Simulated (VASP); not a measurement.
# Mg3Zn (P-6m2) in VASP: a series of runs

Runs on Mg3Zn. Level: PBEsol. Tasks: single point, relaxation of cell and atoms.

All numbers are computed with VASP 6.6.1; they aren't measurements. Logs are shortened: lines on timing, memory, paths and dates and some standing lists are left out, and cuts for length are marked.

## (1) The cell of the first run

Symmetry: P-6m2, No. 187, hexagonal system. The conventional cell has a = 3.132 Å, b = 3.132 Å, c = 9.515 Å, α = 90.00°, β = 90.00°, γ = 120.00°. Mg (site symmetry -6m2) has 12 Mg at 3.13 to 3.15 Å within 4.1 Å. Mg (site symmetry 3m) has 3 Zn at 2.83 Å and 9 Mg at 3.13 to 3.15 Å within 3.7 Å. Within 3.7 Å of Zn (site symmetry -6m2) lie 6 Mg at 2.83 Å and 6 Zn at 3.13 Å.

## (2) Single point, PBEsol

Contents of INCAR:

```
SYSTEM = Mg3Zn
  PREC = Accurate
  ENCUT = 520
  EDIFF = 1E-6
  ISMEAR = 0
  SIGMA = 0.1
  LREAL = .FALSE.
  LASPH = .TRUE.
  NELM = 100
  ALGO = Normal
  ISIF = 2
  LWAVE = .FALSE.
  LCHARG = .FALSE.
  GGA = PS
  NBANDS = 17
```

Contents of KPOINTS:

```
regular mesh
0
G
  15 15 6
  0 0 0
```

Contents of POSCAR:

```
Mg3Zn
1.0
    3.1323273892      0.0000000000      0.0000000000
   -1.5661636946      2.7126750920      0.0000000000
    0.0000000000      0.0000000000      9.5152906235
Mg Zn
3 1
Direct
    0.0000000000      0.0000000000      0.0000000000
    0.6666666667      0.3333333333      0.7283060680
    0.6666666667      0.3333333333      0.2716939320
    0.0000000000      0.0000000000      0.5000000000
```

Potentials or basis: VASP PAW PBE potentials, release 64 (Mg, Zn).

Started as:

```console
$ cat potpaw_PBE.64/Mg/POTCAR potpaw_PBE.64/Zn/POTCAR > POTCAR
$ mpirun -np 1 vasp_std > vasp.out
```

OUTCAR:

```text
SYSTEM = Mg3Zn
   PREC = Accurate
   ENCUT = 520
   EDIFF = 1E-6
   ISMEAR = 0
   LREAL = .FALSE.
   LASPH = .TRUE.
   NELM = 100
   ISIF = 2
   GGA = PS

 ion  position               nearest neighbor table
   1  0.000  0.000  0.000-   2 3.15   3 3.15   2 3.15   3 3.15   2 3.15   3 3.15
   2  0.667  0.333  0.728-   4 2.83   4 2.83   4 2.83   1 3.15   1 3.15   1 3.15
   3  0.667  0.333  0.272-   4 2.83   4 2.83   4 2.83   1 3.15   1 3.15   1 3.15
   4  0.000  0.000  0.500-   2 2.83   3 2.83   2 2.83   3 2.83   2 2.83   3 2.83

  LATTYP: Found a hexagonal cell.
 ALAT       =     3.1323273892
 C/A-ratio  =     3.0377701438

  Lattice vectors:

 A1 = (   3.1323273892,   0.0000000000,   0.0000000000)
 A2 = (  -1.5661636946,   2.7126750920,   0.0000000000)
 A3 = (   0.0000000000,   0.0000000000,   9.5152906235)

Analysis of symmetry for initial positions (statically):
=====================================================================
 Subroutine PRICEL returns:
 Original cell was already a primitive cell.

 Routine SETGRP: Setting up the symmetry group for a
 hexagonal supercell.

 Subroutine GETGRP returns: Found 12 space group operations
 (whereof 12 operations were pure point group operations)
 out of a pool of 24 trial point group operations.

The static configuration has the point symmetry D_3h.

Analysis of symmetry for dynamics (positions and initial velocities):
=====================================================================
 Subroutine PRICEL returns:
 Original cell was already a primitive cell.

 Routine SETGRP: Setting up the symmetry group for a
 hexagonal supercell.

 Subroutine GETGRP returns: Found 12 space group operations
 (whereof 12 operations were pure point group operations)
 out of a pool of 24 trial point group operations.

The dynamic configuration has the point symmetry D_3h.

 Subroutine INISYM returns: Found 12 space group operations
 (whereof 12 operations are pure point group operations),
 and found     1 'primitive' translations

----------------------------------------------------------------------------------------

                                     Primitive cell

  volume of cell :      80.8513

  direct lattice vectors                    reciprocal lattice vectors
     3.132327389  0.000000000  0.000000000     0.319251431  0.184319899  0.000000000
    -1.566163695  2.712675092  0.000000000     0.000000000  0.368639799  0.000000000
     0.000000000  0.000000000  9.515290624     0.000000000  0.000000000  0.105094005

  length of vectors
     3.132327389  3.132327389  9.515290624     0.368639799  0.368639799  0.105094005

  position of ions in fractional coordinates (direct lattice)
     0.000000000  0.000000000  0.000000000
     0.666666667  0.333333333  0.728306068
     0.666666667  0.333333333  0.271693932
     0.000000000  0.000000000  0.500000000

  ion indices of the primitive-cell ions
   primitive index   ion index
                 1           1
                 2           2
                 3           3
                 4           4

----------------------------------------------------------------------------------------

 KPOINTS: regular mesh

Automatic generation of k-mesh.
 Grid dimensions read from file:
 generate k-points for:   15   15    6

 Generating k-lattice:

  Cartesian coordinates                     Fractional coordinates (reciprocal lattice)
     0.021283429  0.012287993  0.000000000     0.066666667  0.000000000  0.000000000
     0.000000000  0.024575987  0.000000000     0.000000000  0.066666667  0.000000000
     0.000000000  0.000000000  0.017515667     0.000000000  0.000000000  0.166666667

  Length of vectors
     0.024575987  0.024575987  0.017515667

  Shift w.r.t. Gamma in fractional coordinates (k-lattice)
     0.000000000  0.000000000  0.000000000

 Subroutine IBZKPT returns following result:
 ===========================================

 Found    108 irreducible k-points:

 Following reciprocal coordinates:
            Coordinates               Weight
  0.000000  0.000000  0.000000      1.000000
  0.066667  0.000000  0.000000      6.000000
  0.133333  0.000000  0.000000      6.000000
  0.200000 -0.000000  0.000000      6.000000
  0.266667  0.000000  0.000000      6.000000
  0.333333  0.000000  0.000000      6.000000
[... 16 lines left out ...]
  0.333333  0.200000  0.000000     12.000000
  0.400000  0.200000  0.000000      6.000000
 [... further k-points ...]
   k-points           NKPTS =    108   k-points in BZ     NKDIM =    108   number of bands    NBANDS=     17
   number of dos      NEDOS =    301   number of ions     NIONS =      4
   total plane-waves  NPLWV =  41472
   dimension x,y,z NGX =    24 NGY =   24 NGZ =   72
   dimension x,y,z NGXF=    48 NGYF=   48 NGZF=  144
   ions per type =               3   1
   NGX,Y,Z   is equivalent  to a cutoff of  12.74, 12.74, 12.58 a.u.
   NGXF,Y,Z  is equivalent  to a cutoff of  25.48, 25.48, 25.16 a.u.
 SYSTEM =  Mg3Zn
   PREC   = accura    normal or accurate (medium, high low for compatibility)
   ISTART =      0    job   : 0-new  1-cont  2-samecut
   ICHARG =      2    charge: 1-file 2-atom 10-const
   ISPIN  =      1    spin polarized calculation?
   LNONCOLLINEAR =      F non collinear calculations
   LSORBIT =      F    spin-orbit coupling
   LASPH  =      T    aspherical Exc in radial PAW
   ENCUT  =  520.0 eV  38.22 Ry    6.18 a.u.   5.82  5.82 17.69*2*pi/ulx,y,z
   NELM   =    100;   NELMIN=  2; NELMDL= -5     # of ELM steps
   EDIFF  = 0.1E-05   stopping-criterion for ELM
   LREAL  =      F    real-space projection
   EDIFFG = 0.1E-04   stopping-criterion for IOM
   NSW    =      0    number of steps for IOM
   IBRION =     -1    ionic relax: 0-MD 1-quasi-New 2-CG
   NFREE  =      0    steps in history (QN), initial steepest desc. (CG)
   ISIF   =      2    stress and relaxation
   ISYM   =      2    0-nonsym 1-usesym 2-fastsym
   POTIM  = 0.5000    time-step for ionic-motion
   TEBEG  =    0.0;   TEEND  =   0.0 temperature during run
   PSTRESS=    0.0 pullay stress
   NELECT =      18.0000    total number of electrons
   NUPDOWN=      -1.0000    fix difference up-down
   EMIN   =  10.00;   EMAX   =-10.00  energy-range for DOS
   EFERMI =   0.00;   METHOD = LEGACY
   ISMEAR =     0;   SIGMA  =   0.10  broadening in eV -4-tet -1-fermi 0-gaus
[... 30 lines left out ...]

  energy without entropy =       -6.72126951  energy(sigma->0) =       -6.72404553

 E-fermi :   2.8230     XC(G=0):  -9.2623

 val. band max:        2.7983659383   @ k =   0.2667   0.2667   0.5000
 cond. band min:       2.8441680621   @ k =   0.4000   0.2000   0.1667
 fundamental gap:      0.0458021238
 Fermi energy:         2.8230021904

 k-point     1 :       0.0000    0.0000    0.0000
  band No.  band energies     occupation
      1      -5.3049      2.00000
      2      -4.6605      2.00000
      3      -4.4541      2.00000
      4      -4.4541      2.00000
      5      -4.3250      2.00000
      6      -4.3250      2.00000
[... 9 lines left out ...]
     16      14.4263      0.00000
     17      15.0548      0.00000

 k-point     2 :       0.0667    0.0000    0.0000
  band No.  band energies     occupation
      1      -5.2122      2.00000
      2      -4.6475      2.00000
      3      -4.4598      2.00000
      4      -4.4412      2.00000
      5      -4.3487      2.00000
      6      -4.3275      2.00000
[... 9 lines left out ...]
     16      13.6073      0.00000
     17      14.1163      0.00000

 k-point     3 :       0.1333    0.0000    0.0000
  band No.  band energies     occupation
      1      -4.9425      2.00000
      2      -4.6148      2.00000
      3      -4.4666      2.00000
      4      -4.4063      2.00000
      5      -4.4045      2.00000
      6      -4.3345      2.00000
[... 9 lines left out ...]
     16      11.7591      0.00000
     17      13.3187      0.00000

 k-point     4 :       0.2000   -0.0000    0.0000
  band No.  band energies     occupation
      1      -4.6398      2.00000
      2      -4.5624      2.00000
      3      -4.4753      2.00000
      4      -4.3495      2.00000
      5      -4.3449      2.00000
      6      -4.3384      2.00000
[... 9 lines left out ...]
     16      10.9468      0.00000
     17      12.4588      0.00000

 k-point     5 :       0.2667    0.0000    0.0000
  band No.  band energies     occupation
      1      -4.6300      2.00000
      2      -4.5408      2.00000
      3      -4.5023      2.00000
      4      -4.3567      2.00000
      5      -4.2852      2.00000
      6      -3.7432      2.00000
[... 9 lines left out ...]
     16      10.8904      0.00000
     17      11.6011      0.00000

 k-point     6 :       0.3333    0.0000    0.0000
  band No.  band energies     occupation
      1      -4.6625      2.00000
      2      -4.5949      2.00000
      3      -4.4604      2.00000
      4      -4.3681      2.00000
      5      -4.2223      2.00000
      6      -2.9094      2.00000
[... 9 lines left out ...]
     16      10.0726      0.00000
     17      11.2793      0.00000

 k-point     7 :       0.4000    0.0000    0.0000
  band No.  band energies     occupation
      1      -4.6926      2.00000
      2      -4.6330      2.00000
      3      -4.4298      2.00000
      4      -4.3769      2.00000
      5      -4.1722      2.00000
      6      -1.8919      2.00000
[... 9 lines left out ...]
     16       9.3533      0.00000
     17      11.0831      0.00000

 k-point     8 :       0.4667    0.0000    0.0000
  band No.  band energies     occupation
      1      -4.7098      2.00000
      2      -4.6526      2.00000
      3      -4.4136      2.00000
      4      -4.3817      2.00000
      5      -4.1444      2.00000
      6      -0.7131      2.00000
[... 9 lines left out ...]
     16       9.1655      0.00000
     17      10.9209      0.00000
[... 203 lines left out ...]
      1      -4.6261      2.00000
      2      -4.6173      2.00000
      3      -4.4280      2.00000
      4      -4.4083      2.00000
      5      -4.2356      2.00000
      6      -1.6149      2.00000
[... 9 lines left out ...]
     16       8.3362      0.00000
     17       8.9750      0.00000

 k-point    20 :       0.4000    0.1333    0.0000
  band No.  band energies     occupation
      1      -4.6430      2.00000
      2      -4.6313      2.00000
      3      -4.4165      2.00000
      4      -4.4109      2.00000
      5      -4.2099      2.00000
      6      -0.4553      2.00000
[... 9 lines left out ...]
     16       7.7418      0.00000
     17       8.4865      0.00000

 k-point    21 :       0.2000    0.2000    0.0000
  band No.  band energies     occupation
      1      -4.5783      2.00000
      2      -4.5397      2.00000
      3      -4.4828      2.00000
      4      -4.4013      2.00000
      5      -4.3260      2.00000
      6      -2.7107      2.00000
[... 9 lines left out ...]
     16       8.0127      0.00000
     17      11.1115      0.00000

 k-point    22 :       0.2667    0.2000    0.0000
  band No.  band energies     occupation
      1      -4.5965      2.00000
      2      -4.5523      2.00000
      3      -4.4474      2.00000
      4      -4.4275      2.00000
      5      -4.2995      2.00000
      6      -1.7958      2.00000
[... 9 lines left out ...]
     16       7.3056      0.00000
     17       9.8022      0.00000

 k-point    23 :       0.3333    0.2000    0.0000
  band No.  band energies     occupation
      1      -4.6053      2.00000
      2      -4.5679      2.00000
      3      -4.4476      2.00000
      4      -4.4179      2.00000
      5      -4.2804      2.00000
      6      -0.7184      2.00000
[... 9 lines left out ...]
     16       6.9870      0.00000
     17       8.4382      0.00000

 k-point    24 :       0.4000    0.2000    0.0000
  band No.  band energies     occupation
      1      -4.6077      2.00000
      2      -4.5740      2.00000
      3      -4.4552      2.00000
      4      -4.4070      2.00000
      5      -4.2736      2.00000
      6       0.2786      2.00000
[... 9 lines left out ...]
     16       7.4284      0.00000
     17       7.6481      0.00000

 [... further k-points ...]
[... 5 lines left out ...]
  --------------------------------------------------------------------------------------
  -------------------------------------------------------------------------------------
  Total       -0.0057721     -0.0057721     -0.0066067      0.0000000      0.0000000     -0.0000000
  in kB       -0.1143812     -0.1143812     -0.1309206      0.0000000      0.0000000     -0.0000000
  external PRESSURE =      -0.1198943 kB  Pullay stress =       0.0000000 kB

 VOLUME and BASIS-vectors are now :
 -----------------------------------------------------------------------------
  energy-cutoff  :      520.00
  volume of cell :       80.85
      direct lattice vectors                 reciprocal lattice vectors
     3.132327389  0.000000000  0.000000000     0.319251431  0.184319899  0.000000000
    -1.566163695  2.712675092  0.000000000     0.000000000  0.368639799  0.000000000
     0.000000000  0.000000000  9.515290624     0.000000000  0.000000000  0.105094005

 POSITION                                       TOTAL-FORCE (eV/Angst)
 -----------------------------------------------------------------------------------
      0.00000      0.00000      0.00000        -0.000000     -0.000000      0.000000
      1.56616      0.90423      6.93004        -0.000000      0.000000      0.003101
      1.56616      0.90423      2.58525        -0.000000      0.000000     -0.003101
      0.00000      0.00000      4.75765         0.000000     -0.000000      0.000000
 -----------------------------------------------------------------------------------
    total drift:                                0.000000     -0.000000      0.000000

  FREE ENERGIE OF THE ION-ELECTRON SYSTEM (eV)
  ---------------------------------------------------
  free  energy   TOTEN  =        -6.7268215426 eV

  energy  without entropy=       -6.7212695108  energy(sigma->0) =       -6.72404553
```

It took 60 s on 1 thread of Intel Xeon 6975P-C (Granite Rapids), shared host; peak memory 0.3 GiB.

Results:

```
Free energy            : -6.7268 eV
Pressure               : 0.0 GPa
Largest force          : 0.003 eV/Å
Band gap on the k mesh : zero (bands 9 and 10 overlap by 1.71 eV)
```

Forces in eV/Å, atoms in the order of the input:
```
Mg   0.000  0.000  0.000
Mg   0.000  0.000  0.003
Mg   0.000  0.000 -0.003
Zn   0.000  0.000  0.000
```

Caveat: the PAW data sets were made with another functional, which shifts forces and pressure a little.

## (3) Relaxation of cell and atoms, PBEsol

Contents of INCAR:

```
SYSTEM = Mg3Zn
PREC = Accurate
ENCUT = 600
EDIFF = 1E-6
ISMEAR = 0
SIGMA = 0.1
LREAL = .FALSE.
LASPH = .TRUE.
NELM = 100
ALGO = Normal
ISIF = 3
LWAVE = .FALSE.
LCHARG = .FALSE.
GGA = PS
IBRION = 2
NSW = 100
EDIFFG = -0.005
```

Contents of KPOINTS:

```
Automatic mesh
0
G
  15 15 6
  0 0 0
```

Contents of POSCAR:

```
Mg3Zn
1.0
    3.1013462303      0.0000000000      0.0000000000
   -1.5506731151      2.6858446214      0.0000000000
    0.0000000000      0.0000000000      9.6936041100
Mg Zn
3 1
Direct
    0.0000000000      0.0000000000      0.0000000000
    0.6666666700      0.3333333300      0.7309134000
    0.6666666700      0.3333333300      0.2690866000
    0.0000000000      0.0000000000      0.5000000000
```

Potentials or basis: VASP PAW PBE potentials, release 64 (Mg, Zn).

Started as:

```console
$ cat potpaw_PBE.64/Mg/POTCAR potpaw_PBE.64/Zn/POTCAR > POTCAR
$ mpirun -np 1 vasp_std > vasp.out
```

Wall time 5.5 min (1 thread of Intel Xeon 6975P-C (Granite Rapids), shared host); peak memory 0.37 GiB.

It converged, with:

* Free energy: -6.7270 eV
* Relaxed volume: 20.21 Å³/atom
* Relaxed cell: a = 3.133 Å, b = 3.133 Å, c = 9.511 Å, α = 90.00°, β = 90.00°, γ = 120.00°
* Space group after relaxing (to 0.1 Å): P-6m2 (No. 187)
* Energy gained by relaxing: 3.4 meV/atom
* Ionic steps: 9
* Pressure after relaxing: 0.0 GPa
* Band gap on the k mesh: zero (bands 9 and 10 overlap by 1.72 eV)

Step by step:
```
step  energy change (eV)  largest force (eV/Å)  pressure (GPa)  volume (Å³)
   1              0.0000                0.1022           -0.16        80.75
   2             -0.0085                0.0804            0.01        80.50
   3             -0.0124                0.0370            0.35        80.13
   4             -0.0126                0.0467            0.25        80.20
   5             -0.0133                0.0375            0.07        80.63
   6             -0.0134                0.0327           -0.05        80.87
   7             -0.0134                0.0323           -0.08        80.90
   8             -0.0136                0.0194           -0.05        80.87
   9             -0.0138                0.0009           -0.01        80.83
```

Final structure:
```yaml
crystal:
  lattice:
    - [3.13258, 0.00000, 0.00000]
    - [-1.56629, 2.71290, 0.00000]
    - [0.00000, 0.00000, 9.51130]
  atoms:
    - { symbol: Mg, position: [0.00000, 0.00000, 0.00000] }
    - { symbol: Mg, position: [0.66667, 0.33333, 0.72838] }
    - { symbol: Mg, position: [0.66667, 0.33333, 0.27162] }
    - { symbol: Zn, position: [0.00000, 0.00000, 0.50000] }
```

Levels at points of the mesh, in eV from the Fermi level:
```
           k point  band 5  band 6  band 7  band 8  band 9  band 10  band 11  band 12  band 13
(0.00, 0.00, 0.00)   -7.15   -7.15   -6.05   -5.81   -1.50    -0.62     6.42     7.12    10.34
(0.00, 0.00, 0.50)   -7.15   -7.15   -6.84   -3.95   -3.89     2.22     2.87    10.39    10.39
```

Caveat: the PAW data sets were made with another functional, which shifts forces and pressure a little.

## (4) Single point, PBEsol

Contents of INCAR:

```
PREC = Accurate
ENCUT = 520
EDIFF = 1E-7
ISMEAR = 0
SIGMA = 0.1
LREAL = False
LASPH = True
NELM = 100
ALGO = Normal
ISIF = 2
LWAVE = False
LCHARG = False
GGA = PS
NBANDS = 17
```

Contents of KPOINTS:

```
regular mesh
0
Gamma
  6 6 2
```

POSCAR is that of step 3.

Started as:

```console
$ cat potpaw_PBE.64/Mg/POTCAR potpaw_PBE.64/Zn/POTCAR > POTCAR
$ mpirun -np 1 vasp_std > vasp.out
```

It took 13 s on 1 thread of Intel Xeon 6975P-C (Granite Rapids), shared host; peak memory 0.19 GiB.

It converged, with:

```yaml
Free_energy: -6.5495 eV
Pressure: 0.0 GPa
Largest_force: 0.216 eV/Å
Band_gap_on_the_k_mesh: zero (bands 9 and 10 overlap by 1.44 eV)
```

Forces on the atoms (eV/Å):
```
Mg   0.000  0.000  0.000
Mg   0.000  0.000 -0.216
Mg   0.000  0.000  0.216
Zn   0.000  0.000  0.000
```

Stress tensor (GPa, compression positive):
```
 0.84  0.00  0.00
 0.00  0.84  0.00
 0.00  0.00 -1.62
```

Levels at points of the mesh, in eV from the Fermi level:
```csv
k point,band 5,band 6,band 7,band 8,band 9,band 10,band 11,band 12,band 13,band 14
"(0.00, 0.00, 0.00)",-6.84,-6.84,-5.98,-5.69,-1.51,-0.74,6.10,6.78,11.01,11.01
"(0.50, 0.00, 0.00)",-6.64,-2.66,-2.35,-1.14,-1.11,-0.69,0.11,2.99,3.88,4.20
"(0.00, 0.00, 0.50)",-6.84,-6.84,-6.74,-3.88,-3.87,2.05,2.65,10.34,11.07,11.07
"(0.50, 0.00, 0.50)",-6.64,-2.55,-2.17,-1.74,-1.63,0.89,0.99,1.22,1.92,6.45
```

Caveat: the k points lie up to 0.39 Å⁻¹ apart, too coarse for converged energies and pressures of a metal; the PAW data sets were made with another functional, which shifts forces and pressure a little.

## (5) The runs side by side

| task | cell | k mesh | cutoff (eV) | gap on the mesh (eV) | pressure (GPa) |
| --- | --- | --- | --- | --- | --- |
| single point | a = 3.132, b = 3.132, c = 9.515 Å, angles 90.0, 90.0, 120.0°, 4 atoms, atomic positions A | 15 × 15 × 6 | 520 | none | 0.0 |
| relaxation of cell and atoms | relaxed from a = 3.101, b = 3.101, c = 9.694 Å, angles 90.0, 90.0, 120.0°, 4 atoms, atomic positions B | 15 × 15 × 6 | 600 | none | 0.0 |
| single point | a = 3.101, b = 3.101, c = 9.694 Å, angles 90.0, 90.0, 120.0°, 4 atoms, atomic positions B | 6 × 6 × 2 | 520 | none | 0.0 |

Alike in all rows: level PBEsol; potentials or basis VASP PAW PBE potentials, release 64 (Mg, Zn); no spin polarisation; smearing gaussian 0.1 eV.

Caveats: some runs use coarse meshes; the PAW data sets were made with another functional, which shifts forces and pressure a little.

Total energies depend on the potentials used, so only differences within one code and one set of settings carry meaning.

The gap in the log of VASP goes by the Fermi energy; the results here count the filled bands.